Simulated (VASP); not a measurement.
A run of VASP 6.6.1 is set up as follows.

INCAR

```
SYSTEM = Li16TeO7
ALGO     = Normal         ! electronic algorithm
EDIFF    = 1E-6           ! SCF threshold, eV
ENCUT    = 520            ! plane-wave cutoff, eV
GGA      = PE             ! functional
ISIF     = 2              ! what is computed and relaxed
ISMEAR   = -1             ! smearing method
LASPH    = .True.         ! aspherical terms in the spheres
LCHARG   = .False.        ! write CHGCAR
LREAL    = Auto         
LWAVE    = .False.        ! write WAVECAR
NBANDS   = 66             ! bands
NELM     = 60             ! most SCF steps
PREC     = Accurate       ! precision mode
SIGMA    = 0.01           ! smearing width, eV
```

File KPOINTS:

```
k-points
0
Gamma
  4 4 4
  0 0 0
```

Contents of POSCAR:

```
Li16TeO7
1.0
    0.0000000000      4.6100000000      4.6100000000
    4.6100000000      0.0000000000      4.6100000000
    4.6100000000      4.6100000000      0.0000000000
Li Te O
16 1 7
Direct
    0.1438050639      0.1438050639      0.1438050639
    0.1438050639      0.1438050639      0.5685848083
    0.1438050639      0.5685848083      0.1438050639
    0.1388389882      0.6203870039      0.6203870039
    0.5685848083      0.1438050639      0.1438050639
    0.6203870039      0.1388389882      0.6203870039
    0.6203870039      0.6203870039      0.1388389882
    0.6203870039      0.6203870039      0.6203870039
    0.3796129961      0.3796129961      0.3796129961
    0.3796129961      0.3796129961      0.8611610118
    0.3796129961      0.8611610118      0.3796129961
    0.4314151917      0.8561949361      0.8561949361
    0.8611610118      0.3796129961      0.3796129961
    0.8561949361      0.4314151917      0.8561949361
    0.8561949361      0.8561949361      0.4314151917
    0.8561949361      0.8561949361      0.8561949361
    0.0000000000      0.0000000000      0.0000000000
    0.0000000000      0.0000000000      0.5000000000
    0.0000000000      0.5000000000      0.0000000000
    0.0000000000      0.5000000000      0.5000000000
    0.5000000000      0.0000000000      0.0000000000
    0.5000000000      0.0000000000      0.5000000000
    0.5000000000      0.5000000000      0.0000000000
    0.5000000000      0.5000000000      0.5000000000
```

Potentials or basis: VASP PAW PBE potentials, release 64 (Li_sv, Te, O).

Run with:

```sh
$ cat potpaw_PBE.64/Li_sv/POTCAR potpaw_PBE.64/Te/POTCAR potpaw_PBE.64/O/POTCAR > POTCAR
$ mpirun -np 1 vasp_std > vasp.out
```

(1) Estimate the band gap on the k mesh.

(2) Estimate the largest force.

Results:

(1) 2.01 eV, direct.

(2) 0.029 eV/Å.

Caveat: spin-orbit coupling is left out, which moves the levels of the heavy elements.

The PBE single point behind this (24 atoms in its input) needed 2.4 min of wall time on one MPI rank of Intel Xeon Platinum 8488C (Sapphire Rapids). The host was shared with other jobs.
